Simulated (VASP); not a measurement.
# NaSe (Fm-3m) in VASP: single point with r2SCAN+D3(BJ)

Aim: the single point of NaSe with r2SCAN+D3(BJ).

All numbers are computed with VASP 6.6.1; they aren't measurements. Logs are shortened: lines on timing, memory, paths and dates and some standing lists are left out, and cuts for length are marked.

### 1 The cell of the first run

The structure is cubic, space group Fm-3m (No. 225). The conventional cell has a = 6.065 Å, b = 6.065 Å, c = 6.065 Å, α = 90.00°, β = 90.00°, γ = 90.00°. Within 4.0 Å of Na (site symmetry m-3m) lie 6 Se at 3.03 Å. Within 4.0 Å of Se (site symmetry m-3m) lie 6 Na at 3.03 Å.

### 2 Single point, r2SCAN+D3(BJ)

POSCAR

```
NaSe
1.0
    0.0000000000      3.0326505302      3.0326505302
    3.0326505302      0.0000000000      3.0326505302
    3.0326505302      3.0326505302      0.0000000000
Na Se
1 1
Direct
    0.0000000000      0.0000000000      0.0000000000
    0.5000000000      0.5000000000      0.5000000000
```

INCAR.step1

```
SYSTEM = NaSe
  PREC = Accurate
  ENCUT = 550
  ISMEAR = -1
  SIGMA = 0.1
  LREAL = .FALSE.
  LASPH = .TRUE.
  NELM = 120
  NBANDS = 14
  GGA = PE
  ALGO = Normal
  EDIFF = 1E-5
  LWAVE = .TRUE.
  LCHARG = .FALSE.
  GGA_COMPAT = .FALSE.
```

INCAR.step2

```
SYSTEM = NaSe
  PREC = Accurate
  ENCUT = 550
  EDIFF = 1E-6
  ISMEAR = -1
  SIGMA = 0.1
  LREAL = .FALSE.
  LASPH = .TRUE.
  NELM = 120
  ALGO = Normal
  ISIF = 2
  LWAVE = .FALSE.
  LCHARG = .FALSE.
  METAGGA = R2SCAN
  LMIXTAU = .TRUE.
  IVDW = 12
  VDW_S6 = 1.0
  VDW_S8 = 0.78981345
  VDW_A1 = 0.49484001
  VDW_A2 = 5.73083694
  NBANDS = 14
  ISTART = 1
  GGA_COMPAT = .FALSE.
```

KPOINTS

```
Automatic mesh
0
G
  7 7 7
  0 0 0
```

Potentials or basis: VASP PAW PBE potentials, release 64 (Na_pv, Se).

The run is started by

```console
> cat potpaw_PBE.64/Na_pv/POTCAR potpaw_PBE.64/Se/POTCAR > POTCAR
> cp INCAR.step1 INCAR
> mpirun -np 1 vasp_std > vasp.out
> cp INCAR.step2 INCAR
> mpirun -np 1 vasp_std > vasp.out
```

OUTCAR:

```text
SYSTEM = NaSe
   PREC = Accurate
   ENCUT = 550
   EDIFF = 1E-6
   ISMEAR = -1
   LREAL = .FALSE.
   LASPH = .TRUE.
   NELM = 120
   ISIF = 2
   METAGGA = R2SCAN
   IVDW = 12
   ISTART = 1
 IVDW          = 12

 ion  position               nearest neighbor table
   1  0.000  0.000  0.000-
   2  0.500  0.500  0.500-

  LATTYP: Found a face centered cubic cell.
 ALAT       =     6.0653010604

  Lattice vectors:

 A1 = (   0.0000000000,   3.0326505302,   3.0326505302)
 A2 = (   3.0326505302,   0.0000000000,   3.0326505302)
 A3 = (   3.0326505302,   3.0326505302,   0.0000000000)

Analysis of symmetry for initial positions (statically):
=====================================================================
 Subroutine PRICEL returns:
 Original cell was already a primitive cell.

 Routine SETGRP: Setting up the symmetry group for a
 face centered cubic supercell.

 Subroutine GETGRP returns: Found 48 space group operations
 (whereof 48 operations were pure point group operations)
 out of a pool of 48 trial point group operations.

The static configuration has the point symmetry O_h .

Analysis of symmetry for dynamics (positions and initial velocities):
=====================================================================
 Subroutine PRICEL returns:
 Original cell was already a primitive cell.

 Routine SETGRP: Setting up the symmetry group for a
 face centered cubic supercell.

 Subroutine GETGRP returns: Found 48 space group operations
 (whereof 48 operations were pure point group operations)
 out of a pool of 48 trial point group operations.

The dynamic configuration has the point symmetry O_h .

 Subroutine INISYM returns: Found 48 space group operations
 (whereof 48 operations are pure point group operations),
 and found     1 'primitive' translations

----------------------------------------------------------------------------------------

                                     Primitive cell

  volume of cell :      55.7824

  direct lattice vectors                    reciprocal lattice vectors
     0.000000000  3.032650530  3.032650530    -0.164872278  0.164872278  0.164872278
     3.032650530  0.000000000  3.032650530     0.164872278 -0.164872278  0.164872278
     3.032650530  3.032650530  0.000000000     0.164872278  0.164872278 -0.164872278

  length of vectors
     4.288815510  4.288815510  4.288815510     0.285567162  0.285567162  0.285567162

  position of ions in fractional coordinates (direct lattice)
     0.000000000  0.000000000  0.000000000
     0.500000000  0.500000000  0.500000000

  ion indices of the primitive-cell ions
   primitive index   ion index
                 1           1
                 2           2

----------------------------------------------------------------------------------------

 KPOINTS: Automatic mesh

Automatic generation of k-mesh.
 Grid dimensions read from file:
 generate k-points for:    7    7    7

 Generating k-lattice:

  Cartesian coordinates                     Fractional coordinates (reciprocal lattice)
    -0.023553183  0.023553183  0.023553183     0.142857143  0.000000000  0.000000000
     0.023553183 -0.023553183  0.023553183     0.000000000  0.142857143  0.000000000
     0.023553183  0.023553183 -0.023553183     0.000000000  0.000000000  0.142857143

  Length of vectors
     0.040795309  0.040795309  0.040795309

  Shift w.r.t. Gamma in fractional coordinates (k-lattice)
     0.000000000  0.000000000  0.000000000

 Subroutine IBZKPT returns following result:
 ===========================================

 Found     20 irreducible k-points:

 Following reciprocal coordinates:
            Coordinates               Weight
  0.000000  0.000000  0.000000      1.000000
  0.142857  0.000000  0.000000      8.000000
  0.285714  0.000000  0.000000      8.000000
  0.428571  0.000000  0.000000      8.000000
  0.142857  0.142857  0.000000      6.000000
  0.285714  0.142857  0.000000     24.000000
[... 12 lines left out ...]
 -0.428571  0.428571  0.142857     24.000000
 -0.285714  0.428571  0.142857     24.000000
   k-points           NKPTS =     20   k-points in BZ     NKDIM =     20   number of bands    NBANDS=     14
   number of dos      NEDOS =    301   number of ions     NIONS =      2
   total plane-waves  NPLWV =  46656
   dimension x,y,z NGX =    36 NGY =   36 NGZ =   36
   dimension x,y,z NGXF=    72 NGYF=   72 NGZF=   72
   ions per type =               1   1
   NGX,Y,Z   is equivalent  to a cutoff of  13.95, 13.95, 13.95 a.u.
   NGXF,Y,Z  is equivalent  to a cutoff of  27.91, 27.91, 27.91 a.u.
 SYSTEM =  NaSe
   PREC   = accura    normal or accurate (medium, high low for compatibility)
   ISTART =      1    job   : 0-new  1-cont  2-samecut
   ICHARG =      0    charge: 1-file 2-atom 10-const
   ISPIN  =      1    spin polarized calculation?
   LNONCOLLINEAR =      F non collinear calculations
   LSORBIT =      F    spin-orbit coupling
   LASPH  =      T    aspherical Exc in radial PAW
   ENCUT  =  550.0 eV  40.42 Ry    6.36 a.u.   8.20  8.20  8.20*2*pi/ulx,y,z
   NELM   =    120;   NELMIN=  2; NELMDL=  0     # of ELM steps
   EDIFF  = 0.1E-05   stopping-criterion for ELM
   LREAL  =      F    real-space projection
   EDIFFG = 0.1E-04   stopping-criterion for IOM
   NSW    =      0    number of steps for IOM
   IBRION =     -1    ionic relax: 0-MD 1-quasi-New 2-CG
   NFREE  =      0    steps in history (QN), initial steepest desc. (CG)
   ISIF   =      2    stress and relaxation
   ISYM   =      2    0-nonsym 1-usesym 2-fastsym
   POTIM  = 0.5000    time-step for ionic-motion
   TEBEG  =    0.0;   TEEND  =   0.0 temperature during run
   PSTRESS=    0.0 pullay stress
   NELECT =      13.0000    total number of electrons
   NUPDOWN=      -1.0000    fix difference up-down
   EMIN   =  10.00;   EMAX   =-10.00  energy-range for DOS
   EFERMI =   0.00;   METHOD = LEGACY
   ISMEAR =    -1;   SIGMA  =   0.10  broadening in eV -4-tet -1-fermi 0-gaus
   EFERMI_NEDOS =   21; number of points for ismear=-14 and -15
   IALGO  =     38    algorithm
   IMIX   =      4    mixing-type and parameters
     AMIX     =   0.40;   BMIX     =  1.00
     AMIX_MAG =   1.60;   BMIX_MAG =  1.00
  volume/ion in A,a.u.               =      27.89       188.22
  Fermi-wavevector in a.u.,A,eV,Ry     =   1.007450  1.903805 13.809313  1.014956
  Thomas-Fermi vector in A             =   2.140256
   LORBIT       =      0    0 simple, 1 ext, 2 COOP (PROOUT), +10 PAW based schemes
   METAGGA = R2SCAN    functional components
   LHFCALC =     F    Hartree Fock is set to
   AEXX    =    0.0000 exact exchange contribution
   IVDW    =    12    specifies the selected vdW correction
   LEPSILON=     F    determine dielectric tensor
   LRPA    =     F    only Hartree local field effects (RPA)
 non-spin polarized calculation
  energy-cutoff  :      550.00
  volume of cell :       55.78
 maximum number of plane-waves:      1647
 NGX is ok and might be reduce to    36
   NGX = 17   NGY = 17   NGZ = 17

 number of electron      13.0000001 magnetization

 Free energy of the ion-electron system (eV)
  ---------------------------------------------------
  ext. energy  EPLUGINS =         0.00000000
  ---------------------------------------------------
  free energy    TOTEN  =       -18.93758942 eV

  energy without entropy =      -18.82340028  energy(sigma->0) =      -18.88049485

 E-fermi :  -0.4736     XC(G=0):  -8.3142

 val. band max:       -0.4793777182   @ k =  -0.1429   0.1429   0.0000
 cond. band min:      -0.4279713722   @ k =   0.2857   0.1429   0.0000
 fundamental gap:      0.0514063460
 Fermi energy:        -0.4736360021

 k-point     1 :       0.0000    0.0000    0.0000
  band No.  band energies     occupation
      1     -23.5904      2.00000
      2     -23.5904      2.00000
      3     -23.5904      2.00000
      4     -12.1848      2.00000
      5      -0.0617      0.03199
      6      -0.0617      0.03199
      7      -0.0617      0.03199
      8       4.0289      0.00000
      9       8.8357      0.00000
     10       8.8357      0.00000
     11       8.8357      0.00000
     12      11.0780      0.00000
     13      11.0780      0.00000
     14      11.8459      0.00000

 k-point     2 :       0.1429    0.0000    0.0000
  band No.  band energies     occupation
      1     -23.5926      2.00000
      2     -23.5906      2.00000
      3     -23.5906      2.00000
      4     -12.1117      2.00000
      5      -0.7284      1.85480
      6      -0.1343      0.06503
      7      -0.1343      0.06503
      8       4.7491      0.00000
      9       8.3305      0.00000
     10       9.0790      0.00000
     11       9.0790      0.00000
     12      10.6659      0.00000
     13      10.6659      0.00000
     14      12.8359      0.00000

 k-point     3 :       0.2857    0.0000    0.0000
  band No.  band energies     occupation
      1     -23.5974      2.00000
      2     -23.5909      2.00000
      3     -23.5909      2.00000
      4     -11.9388      2.00000
      5      -1.8168      2.00000
      6      -0.2877      0.26947
      7      -0.2877      0.26947
      8       5.5242      0.00000
      9       8.5821      0.00000
     10       8.9914      0.00000
     11       8.9914      0.00000
     12      11.2305      0.00000
     13      11.2306      0.00000
     14      12.3024      0.00000

 k-point     4 :       0.4286    0.0000    0.0000
  band No.  band energies     occupation
      1     -23.6013      2.00000
      2     -23.5912      2.00000
      3     -23.5912      2.00000
      4     -11.7899      2.00000
      5      -2.5130      2.00000
      6      -0.4021      0.65705
      7      -0.4021      0.65703
      8       5.5351      0.00000
      9       8.6513      0.00000
     10       8.6513      0.00000
     11       9.9095      0.00000
     12      11.8780      0.00000
     13      13.1327      0.00000
     14      13.1328      0.00000

 k-point     5 :       0.1429    0.1429    0.0000
  band No.  band energies     occupation
      1     -23.5924      2.00000
      2     -23.5911      2.00000
      3     -23.5911      2.00000
      4     -12.0887      2.00000
      5      -0.7429      1.87324
      6      -0.2510      0.19487
      7      -0.2510      0.19486
      8       5.0134      0.00000
      9       7.8478      0.00000
     10       9.4110      0.00000
     11       9.4110      0.00000
[... 208 lines left out ...]
 k-point    18 :      -0.4286    0.2857    0.1429
  band No.  band energies     occupation
      1     -23.5990      2.00000
      2     -23.5943      2.00000
      3     -23.5923      2.00000
      4     -11.7184      2.00000
      5      -2.1656      2.00000
      6      -1.2493      1.99914
      7      -0.6879      1.79001
      8       6.9585      0.00000
      9       7.4233      0.00000
     10       8.5184      0.00000
     11       9.9017      0.00000
     12      11.9804      0.00000
     13      13.2334      0.00000
     14      14.8404      0.00000

 k-point    19 :      -0.4286    0.4286    0.1429
  band No.  band energies     occupation
      1     -23.5981      2.00000
      2     -23.5947      2.00000
      3     -23.5938      2.00000
      4     -11.6851      2.00000
      5      -2.1079      2.00000
      6      -1.2234      1.99889
      7      -0.9736      1.98661
      8       6.3334      0.00000
      9       6.8584      0.00000
     10       9.1217      0.00000
     11      10.7781      0.00000
     12      12.7586      0.00000
     13      13.7911      0.00000
     14      14.9551      0.00000

 k-point    20 :      -0.2857    0.4286    0.1429
  band No.  band energies     occupation
      1     -23.5968      2.00000
      2     -23.5967      2.00000
      3     -23.5935      2.00000
      4     -11.6685      2.00000
      5      -1.8247      2.00000
      6      -1.7347      1.99999
      7      -0.9451      1.98224
      8       6.7707      0.00000
      9       7.8046      0.00000
     10       8.7254      0.00000
     11       9.5745      0.00000
     12      12.5599      0.00000
     13      13.2704      0.00000
     14      15.4475      0.00000

------------------------ aborting loop because EDIFF is reached ----------------------------------------

 Edisp (eV)   -0.23083

 E8    (eV) :    -0.0807

  FORCE on cell =-STRESS in cart. coord.  units (eV):
  Direction    XX          YY          ZZ          XY          YZ          ZX
  --------------------------------------------------------------------------------------
  -------------------------------------------------------------------------------------
  Total      -0.90621    -0.90621    -0.90621     0.00000    -0.00000     0.00000
  in kB     -26.02797   -26.02797   -26.02797     0.00000    -0.00000     0.00000
  external pressure =      -26.03 kB  Pullay stress =        0.00 kB

 VOLUME and BASIS-vectors are now :
 -----------------------------------------------------------------------------
  energy-cutoff  :      550.00
  volume of cell :       55.78
      direct lattice vectors                 reciprocal lattice vectors
     0.000000000  3.032650530  3.032650530    -0.164872278  0.164872278  0.164872278
     3.032650530  0.000000000  3.032650530     0.164872278 -0.164872278  0.164872278
     3.032650530  3.032650530  0.000000000     0.164872278  0.164872278 -0.164872278

 POSITION                                       TOTAL-FORCE (eV/Angst)
 -----------------------------------------------------------------------------------
      0.00000      0.00000      0.00000         0.000000      0.000000      0.000000
      3.03265      3.03265      3.03265         0.000000     -0.000000     -0.000000
 -----------------------------------------------------------------------------------
    total drift:                                0.000000      0.000000      0.000000

  FREE ENERGIE OF THE ION-ELECTRON SYSTEM (eV)
  ---------------------------------------------------
  free  energy   TOTEN  =       -19.1684235508 eV

  energy  without entropy=      -19.0542344063  energy(sigma->0) =      -19.11132898
```

Wall time 42 s (1 thread of Intel Xeon (Emerald Rapids), shared host); peak memory 0.22 GiB.

Results:

```yaml
Free_energy: -19.1684 eV
Pressure: -2.6 GPa
Band_gap_on_the_k_mesh: zero (an odd number of electrons rules out a gap without spin polarisation)
Dispersion_energy_per_atom: -0.115 eV
```

Caveat: the PAW data sets were made with another functional, which shifts forces and pressure a little; an odd number of electrons without spin polarisation forces a metal; a magnetic or distorted state may lie lower.

The gap in the log of VASP goes by the Fermi energy; the results here count the filled bands.